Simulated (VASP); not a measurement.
# Band-edge properties of Te2Mo, part 6 of 11

The runs below take Te2Mo at its given cell and follow the band edges through several levels. The start is a computed cell from the Materials Project.

VASP 6.6.1, plane waves and PAW; the level of theory is named at each step.

So far, least gap on mesh and path (eV): step 3 (bands on a dense mesh, LDA) 1.01; step 5 (bands with spin-orbit coupling, LDA, spin-orbit coupling) 0.880; step 8 (bands on the mesh of the strain series, LDA) 1.01.

### 9. Strained cell, atoms relaxed, strain hydrostatic -0.5 %

Level of this step: LDA; plane waves and PAW (Te, Mo_sv) (VASP).

Strain can move atoms inside the cell where symmetry leaves them free, so a relaxation comes before the gap is read.

INCAR reads:

```
SYSTEM = Te2Mo
PREC = Accurate
ENCUT = 400
EDIFF = 1E-06
NELM = 100
ISMEAR = 0
SIGMA = 0.02
LREAL = .FALSE.
ALGO = Normal
GGA = CA
NBANDS = 19
LORBIT = 11
LWAVE = .FALSE.
LCHARG = .FALSE.
KPAR = 4
IBRION = 2
NSW = 30
ISIF = 2
EDIFFG = -0.003
```

POSCAR reads:

```
Te2Mo
1.0
    3.5424316151      0.0000000000      0.0000000000
   -1.7712158080      3.0678357699      0.0000000000
    0.0000000000      0.0000000000     17.4364377100
Te Mo
2 1
Direct
    0.3333333330      0.6666666670      0.8993648990
    0.3333333330      0.6666666670      0.1006351010
    0.0000000000      0.0000000000      0.0000000000
```

KPOINTS reads:

```
Automatic mesh
0
Gamma
10 10 2
0 0 0
```

PAW data sets: Te and Mo_sv (LDA family, release 64).

The run is started by

```
> mpirun -np 4 vasp_std
```

Output:

```text
[... set-up lines as in an earlier step ...]
 entering main loop
       N       E                     dE             d eps       ncg     rms          rms(c)
DAV:   1     0.110131469192E+03    0.11013E+03   -0.10491E+04  1472   0.902E+02
DAV:   2    -0.138172050313E+02   -0.12395E+03   -0.12070E+03  1410   0.210E+02
DAV:   3    -0.209640779458E+02   -0.71469E+01   -0.70787E+01  1355   0.416E+01
DAV:   4    -0.211433731384E+02   -0.17930E+00   -0.17917E+00  1546   0.684E+00
DAV:   5    -0.211450781798E+02   -0.17050E-02   -0.17050E-02  1388   0.726E-01    0.161E+01
DAV:   6    -0.207002030866E+02    0.44488E+00   -0.42475E+00  1175   0.128E+01    0.618E+00
DAV:   7    -0.206392430975E+02    0.60960E-01   -0.36772E+00  1194   0.102E+01    0.461E+00
DAV:   8    -0.204373403099E+02    0.20190E+00   -0.92182E-01  1194   0.556E+00    0.129E+00
DAV:   9    -0.204373434138E+02   -0.31038E-05   -0.70295E-02  1305   0.145E+00    0.699E-01
DAV:  10    -0.204338404701E+02    0.35029E-02   -0.20721E-02  1190   0.942E-01    0.126E-01
DAV:  11    -0.204340295582E+02   -0.18909E-03   -0.74751E-04  1259   0.172E-01    0.752E-02
DAV:  12    -0.204341709455E+02   -0.14139E-03   -0.69690E-05  1252   0.461E-02    0.536E-02
DAV:  13    -0.204343459532E+02   -0.17501E-03   -0.44771E-04  1114   0.114E-01    0.557E-02
DAV:  14    -0.204344067138E+02   -0.60761E-04   -0.19421E-05  1294   0.225E-02    0.377E-02
DAV:  15    -0.204344892121E+02   -0.82498E-04   -0.57112E-05  1088   0.379E-02    0.753E-03
DAV:  16    -0.204345331500E+02   -0.43938E-04   -0.72087E-06  1128   0.103E-02    0.265E-03
DAV:  17    -0.204345932087E+02   -0.60059E-04   -0.36462E-06  1072   0.482E-03    0.492E-03
DAV:  18    -0.204346343763E+02   -0.41168E-04   -0.19115E-06   979   0.455E-03    0.329E-03
DAV:  19    -0.204346449932E+02   -0.10617E-04   -0.32605E-07   945   0.246E-03    0.637E-04
DAV:  20    -0.204346490460E+02   -0.40528E-05   -0.18471E-07   834   0.160E-03    0.101E-03
DAV:  21    -0.204346496165E+02   -0.57048E-06   -0.14856E-08   702   0.516E-04
   1 F= -.20434650E+02 E0= -.20434650E+02  d E =-.204346E+02
 curvature:   0.00 expect dE= 0.000E+00 dE for cont linesearch  0.000E+00
 trial: gam= 0.00000 g(F)=  0.495E-02 g(S)=  0.000E+00 ort = 0.000E+00 (trialstep = 0.100E+01)
 search vector abs. value=  0.495E-02
 bond charge predicted
       N       E                     dE             d eps       ncg     rms          rms(c)
DAV:   1    -0.204375732770E+02   -0.29242E-02   -0.11273E-01  1064   0.149E+00    0.257E-01
DAV:   2    -0.204378665421E+02   -0.29327E-03   -0.57595E-03  1128   0.387E-01    0.177E-01
DAV:   3    -0.204378299317E+02    0.36610E-04   -0.59445E-04  1295   0.148E-01    0.870E-02
DAV:   4    -0.204378330794E+02   -0.31478E-05   -0.31240E-04  1168   0.915E-02    0.468E-02
DAV:   5    -0.204378143182E+02    0.18761E-04   -0.11051E-04  1164   0.595E-02    0.579E-03
DAV:   6    -0.204378144859E+02   -0.16769E-06   -0.36902E-06  1183   0.115E-02
   2 F= -.20437814E+02 E0= -.20437814E+02  d E =-.316487E-02
 trial-energy change:   -0.003165  1 .order   -0.003175   -0.004954   -0.001395
 step:   1.4014(harm=  1.3922)  dis= 0.01532  next Energy=   -20.438094 (dE=-0.344E-02)
 bond charge predicted
       N       E                     dE             d eps       ncg     rms          rms(c)
DAV:   1    -0.204380546527E+02   -0.24033E-03   -0.18160E-02  1070   0.597E-01    0.101E-01
DAV:   2    -0.204381022947E+02   -0.47642E-04   -0.94251E-04  1152   0.157E-01    0.712E-02
DAV:   3    -0.204380951543E+02    0.71404E-05   -0.10001E-04  1292   0.601E-02    0.350E-02
DAV:   4    -0.204380957263E+02   -0.57202E-06   -0.45979E-05  1183   0.351E-02    0.183E-02
DAV:   5    -0.204380929250E+02    0.28014E-05   -0.17281E-05  1073   0.234E-02    0.229E-03
DAV:   6    -0.204380929956E+02   -0.70633E-07   -0.54729E-07   669   0.495E-03
   3 F= -.20438093E+02 E0= -.20438093E+02  d E =-.344338E-02
 curvature:  -0.70 expect dE=-0.223E-08 dE for cont linesearch -0.223E-08
 trial: gam= 0.00000 g(F)=  0.321E-08 g(S)=  0.000E+00 ort =-0.399E-05 (trialstep = 0.108E+01)
 search vector abs. value=  0.331E-08
 reached required accuracy - stopping structural energy minimisation
```

Elapsed: 25 s, on 4 MPI ranks of Intel Xeon Platinum 8488C (Sapphire Rapids), shared host; peak memory 0.94 GiB.

OUTCAR, selected parts (step 9):

```text
   ENCUT  =  400.0 eV  29.40 Ry    5.42 a.u.   5.78  5.78 28.43*2*pi/ulx,y,z

   NELECT =      26.0000    total number of electrons

 E-fermi :  -0.0151

 k-point     1 :       0.0000    0.0000    0.0000
  band No.  band energies     occupation
    ...
      9      -1.8364      2.00000
     10      -1.6570      2.00000
     11      -1.0064      2.00000
     12      -1.0064      2.00000
     13      -0.4359      2.00000
     14       3.0654      0.00000
     15       3.0654      0.00000
     16       3.3911      0.00000
     17       3.3911      0.00000
     18       4.3273      0.00000
    ...

  Total       -1.6190736     -1.6190736     -0.0847594      0.0000000     -0.0000000      0.0000000
  in kB      -13.6894444    -13.6894444     -0.7166500      0.0000000     -0.0000000      0.0000000
  external PRESSURE =      -9.3651796 kB  Pullay stress =       0.0000000 kB

 POSITION                                       TOTAL-FORCE (eV/Angst)
 -----------------------------------------------------------------------------------
     -0.00000      2.04522     15.66640         0.000000      0.000000      0.000182
     -0.00000      2.04522      1.77004         0.000000      0.000000     -0.000182
      0.00000      0.00000      0.00000        -0.000000     -0.000000      0.000000
 -----------------------------------------------------------------------------------
    total drift:                                0.000001     -0.000001     -0.000000

  FREE ENERGIE OF THE ION-ELECTRON SYSTEM (eV)
  ---------------------------------------------------
  free  energy   TOTEN  =       -20.4380929956 eV

  energy  without entropy=      -20.4380929956  energy(sigma->0) =      -20.43809300

[... 4 parts as in an earlier step ...]

[... 13 further parts left out ...]
```

Step by step:

```csv
step,energy less that of the first step (eV),largest force (eV/Å)
1,0.0000,0.2266
2,-0.0032,0.0638
3,-0.0034,0.0002
```

The atoms that moved most (Å):

```csv
atom,dx,dy,dz,length
Te1,0.000,0.000,-0.015,0.015
Te2,0.000,0.000,0.015,0.015
```

The relaxed structure:

```cif
data_structure
_symmetry_space_group_name_H-M 'P 1'
_symmetry_Int_Tables_number 1
_cell_length_a 3.5424
_cell_length_b 3.5424
_cell_length_c 17.4364
_cell_angle_alpha 90.000
_cell_angle_beta 90.000
_cell_angle_gamma 120.000
_cell_volume 189.49
loop_
_atom_site_label
_atom_site_type_symbol
_atom_site_fract_x
_atom_site_fract_y
_atom_site_fract_z
_atom_site_occupancy
Te1 Te 0.33333 0.66667 0.89849 1
Te2 Te 0.33333 0.66667 0.10151 1
Mo3 Mo 0.00000 0.00000 0.00000 1
```

Numbers from this step:

```yaml
scf_cycles: 33
bands: 19
free_energy_toten: -20.44 eV
fermi_energy: -0.0151 eV
pressure: -0.9365 GPa
valence_top_at_k: 0.3, 0.3, 0
conduction_bottom_at_k: 0.3, 0.3, 0
least_direct_gap_at_k: 0.3, 0.3, 0
gap_on_the_k_mesh: 1.245 eV
least_direct_gap_on_the_k_mesh: 1.245 eV
```

The relaxation ends 1.1 meV an atom lower, with a largest force of 1.8e-4 eV/Å.

### 10. Bands of the strained cell, strain hydrostatic -0.5 %

The gap is read at the strained, relaxed geometry.

INCAR: that of step 9 with these lines changed.

```diff
@@ -10,3 +10,3 @@
 GGA = CA
-NBANDS = 19
+NBANDS = 26
 LORBIT = 11
@@ -15,5 +15,2 @@
 KPAR = 4
-IBRION = 2
-NSW = 30
 ISIF = 2
-EDIFFG = -0.003
```

POSCAR reads:

```
Te2Mo
1.0
    3.5424316151      0.0000000000      0.0000000000
   -1.7712158080      3.0678357699      0.0000000000
    0.0000000000      0.0000000000     17.4364377100
Te Mo
2 1
Direct
    0.3333333330      0.6666666670      0.8984863727
    0.3333333330      0.6666666670      0.1015136273
    0.0000000000      0.0000000000      0.0000000000
```

KPOINTS is that of step 9.

KPOINTS_OPT reads:

```
Line mode
16
Line-mode
Reciprocal
  0.00000000   0.00000000   0.00000000 GAMMA
  0.50000000   0.00000000   0.00000000 M

  0.50000000   0.00000000   0.00000000 M
  0.33333333   0.33333333   0.00000000 K

  0.33333333   0.33333333   0.00000000 K
  0.00000000   0.00000000   0.00000000 GAMMA

  0.00000000   0.00000000   0.00000000 GAMMA
  0.00000000   0.00000000   0.50000000 A

  0.00000000   0.00000000   0.50000000 A
  0.50000000   0.00000000   0.50000000 L

  0.50000000   0.00000000   0.50000000 L
  0.33333333   0.33333333   0.50000000 H

  0.33333333   0.33333333   0.50000000 H
  0.00000000   0.00000000   0.50000000 A

  0.50000000   0.00000000   0.50000000 L
  0.50000000   0.00000000   0.00000000 M

  0.33333333   0.33333333   0.00000000 K
  0.33333333   0.33333333   0.50000000 H
```

The run is started by

```
> mpirun -np 4 vasp_std
```

Output:

```text
[... set-up lines as in an earlier step ...]
 entering main loop
       N       E                     dE             d eps       ncg     rms          rms(c)
DAV:   1     0.106760621319E+03    0.10676E+03   -0.10126E+04  1864   0.663E+02
DAV:   2    -0.146235775537E+02   -0.12138E+03   -0.11594E+03  1836   0.171E+02
DAV:   3    -0.209844143987E+02   -0.63608E+01   -0.62998E+01  1804   0.323E+01
DAV:   4    -0.211588440266E+02   -0.17443E+00   -0.17438E+00  1986   0.555E+00
DAV:   5    -0.211613595403E+02   -0.25155E-02   -0.25154E-02  1884   0.725E-01    0.157E+01
DAV:   6    -0.207152386386E+02    0.44612E+00   -0.37192E+00  1528   0.948E+00    0.628E+00
DAV:   7    -0.206563563560E+02    0.58882E-01   -0.32898E+00  1586   0.766E+00    0.459E+00
DAV:   8    -0.204401578565E+02    0.21620E+00   -0.95454E-01  1642   0.437E+00    0.988E-01
DAV:   9    -0.204386469774E+02    0.15109E-02   -0.39229E-02  1754   0.830E-01    0.569E-01
DAV:  10    -0.204373052760E+02    0.13417E-02   -0.76662E-03  1678   0.458E-01    0.109E-01
DAV:  11    -0.204374207739E+02   -0.11550E-03   -0.35406E-04  1766   0.897E-02    0.804E-02
DAV:  12    -0.204376072806E+02   -0.18651E-03   -0.63614E-05  1616   0.315E-02    0.734E-02
DAV:  13    -0.204377460010E+02   -0.13872E-03   -0.20085E-04  1566   0.605E-02    0.387E-02
DAV:  14    -0.204378238002E+02   -0.77799E-04   -0.70738E-06  1590   0.109E-02    0.185E-02
DAV:  15    -0.204379284917E+02   -0.10469E-03   -0.44126E-05  1480   0.174E-02    0.843E-03
DAV:  16    -0.204379688023E+02   -0.40311E-04   -0.16179E-06  1508   0.452E-03    0.263E-03
DAV:  17    -0.204380413762E+02   -0.72574E-04   -0.32360E-06  1504   0.535E-03    0.647E-03
DAV:  18    -0.204380777566E+02   -0.36380E-04   -0.10052E-06  1394   0.301E-03    0.293E-03
DAV:  19    -0.204380894876E+02   -0.11731E-04   -0.23013E-07  1304   0.140E-03    0.728E-04
DAV:  20    -0.204380930604E+02   -0.35729E-05   -0.74029E-08  1244   0.695E-04    0.746E-04
DAV:  21    -0.204380938003E+02   -0.73990E-06   -0.13654E-08  1176   0.319E-04
   1 F= -.20438094E+02 E0= -.20438094E+02  d E =-.437386E-38
 Start KPOINTS_OPT (optional k-point list driver)
k-point batch [1-28\144]
       N       E                     dE             ncg
DAV:   1    -0.789883914706E+04   -0.23249E+05     1880
DAV:   2    -0.112202420236E+05   -0.33214E+04     1830
DAV:   3    -0.113968086159E+05   -0.17657E+03     1816
DAV:   4    -0.114015252328E+05   -0.47166E+01     1952
DAV:   5    -0.114015820416E+05   -0.56809E-01     1822
DAV:   6    -0.114015843322E+05   -0.22906E-02     1996
DAV:   7    -0.114015843952E+05   -0.63060E-04     1848
DAV:   8    -0.114015843983E+05   -0.30741E-05     1520
DAV:   9    -0.114015843985E+05   -0.18077E-06     1066
[...]
k-point batch [141-144\144]
       N       E                     dE             ncg
DAV:   1     0.182611768791E+05   -0.46151E+04      272
DAV:   2     0.178295540599E+05   -0.43162E+03      260
DAV:   3     0.178089224178E+05   -0.20632E+02      272
DAV:   4     0.178083524928E+05   -0.56993E+00      280
DAV:   5     0.178083449114E+05   -0.75814E-02      264
DAV:   6     0.178083445859E+05   -0.32553E-03      288
DAV:   7     0.178083445713E+05   -0.14595E-04      280
DAV:   8     0.178083445704E+05   -0.82986E-06      208
```

Elapsed: 55 s, on 4 MPI ranks; peak memory 1.2 GiB.

Parts of OUTCAR (step 10):

```text
   NELECT =      26.0000    total number of electrons

 E-fermi :   0.0082

 k-point     1 :       0.0000    0.0000    0.0000
  band No.  band energies     occupation
    ...
      9      -1.8349      2.00000
     10      -1.6556      2.00000
     11      -1.0049      2.00000
     12      -1.0049      2.00000
     13      -0.4344      2.00000
     14       3.0670      0.00000
     15       3.0670      0.00000
     16       3.3927      0.00000
     17       3.3927      0.00000
     18       4.3364      0.00000
    ...

  Total       -1.6196507     -1.6196507     -0.0877527      0.0000000      0.0000000      0.0000000
  in kB      -13.6943240    -13.6943240     -0.7419586      0.0000000      0.0000000      0.0000000
  external PRESSURE =      -9.3768688 kB  Pullay stress =       0.0000000 kB

 POSITION                                       TOTAL-FORCE (eV/Angst)
 -----------------------------------------------------------------------------------
     -0.00000      2.04522     15.66640         0.000000     -0.000000      0.000130
     -0.00000      2.04522      1.77004        -0.000000      0.000000     -0.000130
      0.00000      0.00000      0.00000         0.000000     -0.000000      0.000000
 -----------------------------------------------------------------------------------
    total drift:                                0.000001     -0.000001     -0.000000

  FREE ENERGIE OF THE ION-ELECTRON SYSTEM (eV)
  ---------------------------------------------------
  free  energy   TOTEN  =       -20.4380938003 eV

  energy  without entropy=      -20.4380938003  energy(sigma->0) =      -20.43809380

[... 8 parts as in an earlier step ...]

[... 9 further parts left out ...]
```

This step gave:

* SCF cycles: 21
* bands: 26
* Fermi energy: 0.0082 eV
* pressure: -0.9377 GPa
* least gap on mesh and path: 1.055 eV
* least direct gap on mesh and path: 1.055 eV
* valence top at k: 0.3333, 0.3333, 0
* conduction bottom at k: 0.3333, 0.3333, 0
* least direct gap at k: 0.3333, 0.3333, 0

Electronic bands along the path, in eV, zero at the valence-band top; v1 is the highest filled band, c1 the lowest empty one:

```csv
point,v4,v3,v2,v1,c1,c2,c3,c4
Γ,-1.57,-0.92,-0.92,-0.35,3.16,3.16,3.48,3.48
0.47 of the way,-1.65,-1.18,-0.92,-0.66,1.67,2.27,2.35,3.61
M,-2.34,-1.48,-0.68,-0.32,1.42,1.78,3.41,3.86
0.47 of the way,-2.63,-1.93,-1.46,-0.20,1.41,2.02,2.67,3.76
K,-2.88,-2.84,-1.59,0.00,1.05,2.03,2.62,4.20
0.47 of the way,-2.55,-1.60,-0.73,-0.54,1.37,1.84,2.09,3.61
Γ,-1.57,-0.92,-0.92,-0.35,3.16,3.16,3.48,3.48
0.47 of the way,-1.57,-0.92,-0.92,-0.35,3.16,3.16,3.48,3.48
A,-1.57,-0.92,-0.92,-0.35,3.16,3.16,3.48,3.48
0.53 of the way,-1.80,-1.06,-1.03,-0.78,1.58,2.15,2.39,3.68
L,-2.34,-1.48,-0.68,-0.32,1.42,1.78,3.41,3.86
0.53 of the way,-2.68,-2.18,-1.47,-0.18,1.36,2.11,2.51,3.84
H,-2.88,-2.84,-1.59,0.00,1.05,2.03,2.62,4.20
0.47 of the way,-2.55,-1.60,-0.73,-0.54,1.37,1.84,2.09,3.61
A,-1.57,-0.92,-0.92,-0.35,3.16,3.16,3.48,3.48
jump to L,-2.34,-1.48,-0.68,-0.32,1.42,1.78,3.41,3.86
0.47 of the way,-2.34,-1.48,-0.68,-0.32,1.42,1.78,3.41,3.86
M,-2.34,-1.48,-0.68,-0.32,1.42,1.78,3.41,3.86
jump to K,-2.88,-2.84,-1.59,0.00,1.05,2.03,2.62,4.20
0.47 of the way,-2.88,-2.84,-1.59,0.00,1.05,2.03,2.62,4.20
H,-2.88,-2.84,-1.59,0.00,1.05,2.03,2.62,4.20
```

Of the projections kept (Te, Mo), the largest for each band there; the rest of the weight can lie on other orbitals:

```csv
point,v4,v3,v2,v1,c1,c2,c3,c4
Γ,Te 0.94,Mo 0.77,Mo 0.77,Mo 0.86,Te 0.73,Te 0.73,Te 0.69,Te 0.69
M,Mo 0.63,Te 0.60,Mo 0.71,Te 0.76,Mo 0.93,Mo 0.94,Mo 0.58,Mo 0.54
K,Te 0.64,Te 0.90,Te 0.53,Mo 0.88,Mo 0.94,Mo 0.77,Mo 0.84,Mo 0.65
Γ,Te 0.94,Mo 0.77,Mo 0.77,Mo 0.86,Te 0.73,Te 0.73,Te 0.69,Te 0.69
A,Te 0.94,Mo 0.77,Mo 0.77,Mo 0.86,Te 0.73,Te 0.73,Te 0.69,Te 0.69
L,Mo 0.63,Te 0.60,Mo 0.71,Te 0.76,Mo 0.93,Mo 0.94,Mo 0.58,Mo 0.54
```

For the least gap on mesh and path, step 8 gave 1.01 eV; this run, with strain hydrostatic -0.5 %, gives 1.05 eV.

### 11. Strained cell, atoms relaxed, strain hydrostatic 0.5 %

INCAR: that of step 10 with these lines changed.

```diff
@@ -10,3 +10,3 @@
 GGA = CA
-NBANDS = 26
+NBANDS = 19
 LORBIT = 11
@@ -15,2 +15,5 @@
 KPAR = 4
+IBRION = 2
+NSW = 30
 ISIF = 2
+EDIFFG = -0.003
```

POSCAR reads:

```
Te2Mo
1.0
    3.5780339429      0.0000000000      0.0000000000
   -1.7890169720      3.0986682902      0.0000000000
    0.0000000000      0.0000000000     17.6116782900
Te Mo
2 1
Direct
    0.3333333330      0.6666666670      0.8993648990
    0.3333333330      0.6666666670      0.1006351010
    0.0000000000      0.0000000000      0.0000000000
```

KPOINTS is that of step 10.

The run is started by

```
> mpirun -np 4 vasp_std
```

Output:

```text
[... set-up lines as in an earlier step ...]
 entering main loop
       N       E                     dE             d eps       ncg     rms          rms(c)
DAV:   1     0.106749545716E+03    0.10675E+03   -0.10368E+04  1504   0.897E+02
DAV:   2    -0.143135826334E+02   -0.12106E+03   -0.11826E+03  1437   0.207E+02
DAV:   3    -0.209741548323E+02   -0.66606E+01   -0.66027E+01  1381   0.404E+01
DAV:   4    -0.211386897540E+02   -0.16453E+00   -0.16434E+00  1538   0.652E+00
[...]
DAV:  19    -0.203971181524E+02   -0.10526E-04   -0.35708E-07   927   0.226E-03    0.567E-04
DAV:  20    -0.203971224307E+02   -0.42783E-05   -0.21462E-07   831   0.165E-03    0.113E-03
DAV:  21    -0.203971230622E+02   -0.63147E-06   -0.29134E-08   747   0.816E-04
   1 F= -.20397123E+02 E0= -.20397123E+02  d E =-.203971E+02
[...]
N       E                     dE             d eps       ncg     rms          rms(c)
DAV:   1    -0.203998673488E+02   -0.27449E-02   -0.10157E-01  1070   0.140E+00    0.238E-01
[...]
DAV:   4    -0.204001041344E+02   -0.22568E-05   -0.28612E-04  1154   0.871E-02    0.449E-02
DAV:   5    -0.204000875088E+02    0.16626E-04   -0.96000E-05  1147   0.552E-02    0.501E-03
DAV:   6    -0.204000878257E+02   -0.31689E-06   -0.32721E-06  1165   0.107E-02
   2 F= -.20400088E+02 E0= -.20400088E+02  d E =-.296476E-02
 trial-energy change:   -0.002965  1 .order   -0.002958   -0.004477   -0.001439
 step:   1.4738(harm=  1.4738)  dis= 0.01532  next Energy=   -20.400422 (dE=-0.330E-02)
[...]
N       E                     dE             d eps       ncg     rms          rms(c)
DAV:   1    -0.204003736833E+02   -0.28617E-03   -0.22819E-02  1070   0.666E-01    0.110E-01
DAV:   2    -0.204004338100E+02   -0.60127E-04   -0.11868E-03  1125   0.176E-01    0.768E-02
DAV:   3    -0.204004245251E+02    0.92850E-05   -0.12626E-04  1287   0.674E-02    0.372E-02
DAV:   4    -0.204004249678E+02   -0.44276E-06   -0.55207E-05  1180   0.385E-02    0.203E-02
DAV:   5    -0.204004216578E+02    0.33100E-05   -0.20690E-05  1165   0.255E-02    0.248E-03
DAV:   6    -0.204004218520E+02   -0.19423E-06   -0.62661E-07   677   0.510E-03
   3 F= -.20400422E+02 E0= -.20400422E+02  d E =-.329879E-02
[...]
reached required accuracy - stopping structural energy minimisation
```

It took 24 s on 4 MPI ranks; peak memory 0.95 GiB; 92 s of CPU time.

Parts of OUTCAR (step 11):

```text
  Total       -2.3147450     -2.3147450     -0.0852621      0.0000000      0.0000000      0.0000000
  in kB      -18.9929950    -18.9929950     -0.6995947      0.0000000      0.0000000      0.0000000
  external PRESSURE =     -12.8951949 kB  Pullay stress =       0.0000000 kB

 POSITION                                       TOTAL-FORCE (eV/Angst)
 -----------------------------------------------------------------------------------
     -0.00000      2.06578     15.85464        -0.000000      0.000000     -0.001472
     -0.00000      2.06578      1.75704        -0.000000      0.000000      0.001472
      0.00000      0.00000      0.00000         0.000000     -0.000000      0.000000
 -----------------------------------------------------------------------------------
    total drift:                                0.000001     -0.000001     -0.000000

  FREE ENERGIE OF THE ION-ELECTRON SYSTEM (eV)
  ---------------------------------------------------
  free  energy   TOTEN  =       -20.4004218520 eV

  energy  without entropy=      -20.4004218520  energy(sigma->0) =      -20.40042185

[... 2 parts as in an earlier step ...]

[... 2 further parts left out ...]
[key lines of the parts left out:]
E-fermi :  -0.2025
```

Step by step:

```csv
step,energy less that of the first step (eV),largest force (eV/Å)
1,0.0000,0.2154
2,-0.0030,0.0693
3,-0.0033,0.0015
```

The atoms that moved most (Å):

```csv
atom,dx,dy,dz,length
Te2,0.000,0.000,-0.015,0.015
Te1,0.000,0.000,0.015,0.015
```

The relaxed structure:

```
Te Mo
1.0
     3.57803    0.00000    0.00000
    -1.78902    3.09867    0.00000
     0.00000    0.00000   17.61168
Te Mo
2 1
Direct
  0.33333 0.66667 0.90023
  0.33333 0.66667 0.09977
  0.00000 0.00000 0.00000
```

The relaxation ends 1.1 meV an atom lower, with a largest force of 0.0015 eV/Å.

[end of part 6 of 11]

[Lines on the potential files, build, host, timing and source positions are cut from VASP's logs without a mark.]

[Logs are printed without paths, hosts, clocks, repeated set-up lines and the standing remarks that a program may print on its own settings, such as how far it seeks lower states.]

[Hosts, paths, dates, database ids (printed as entryN), source tags and the programs' standing remarks are cut or masked in the printed files.]

[In band tables of VASP the shares of atoms and orbitals are scaled to a sum of 1 inside the atoms' spheres.]
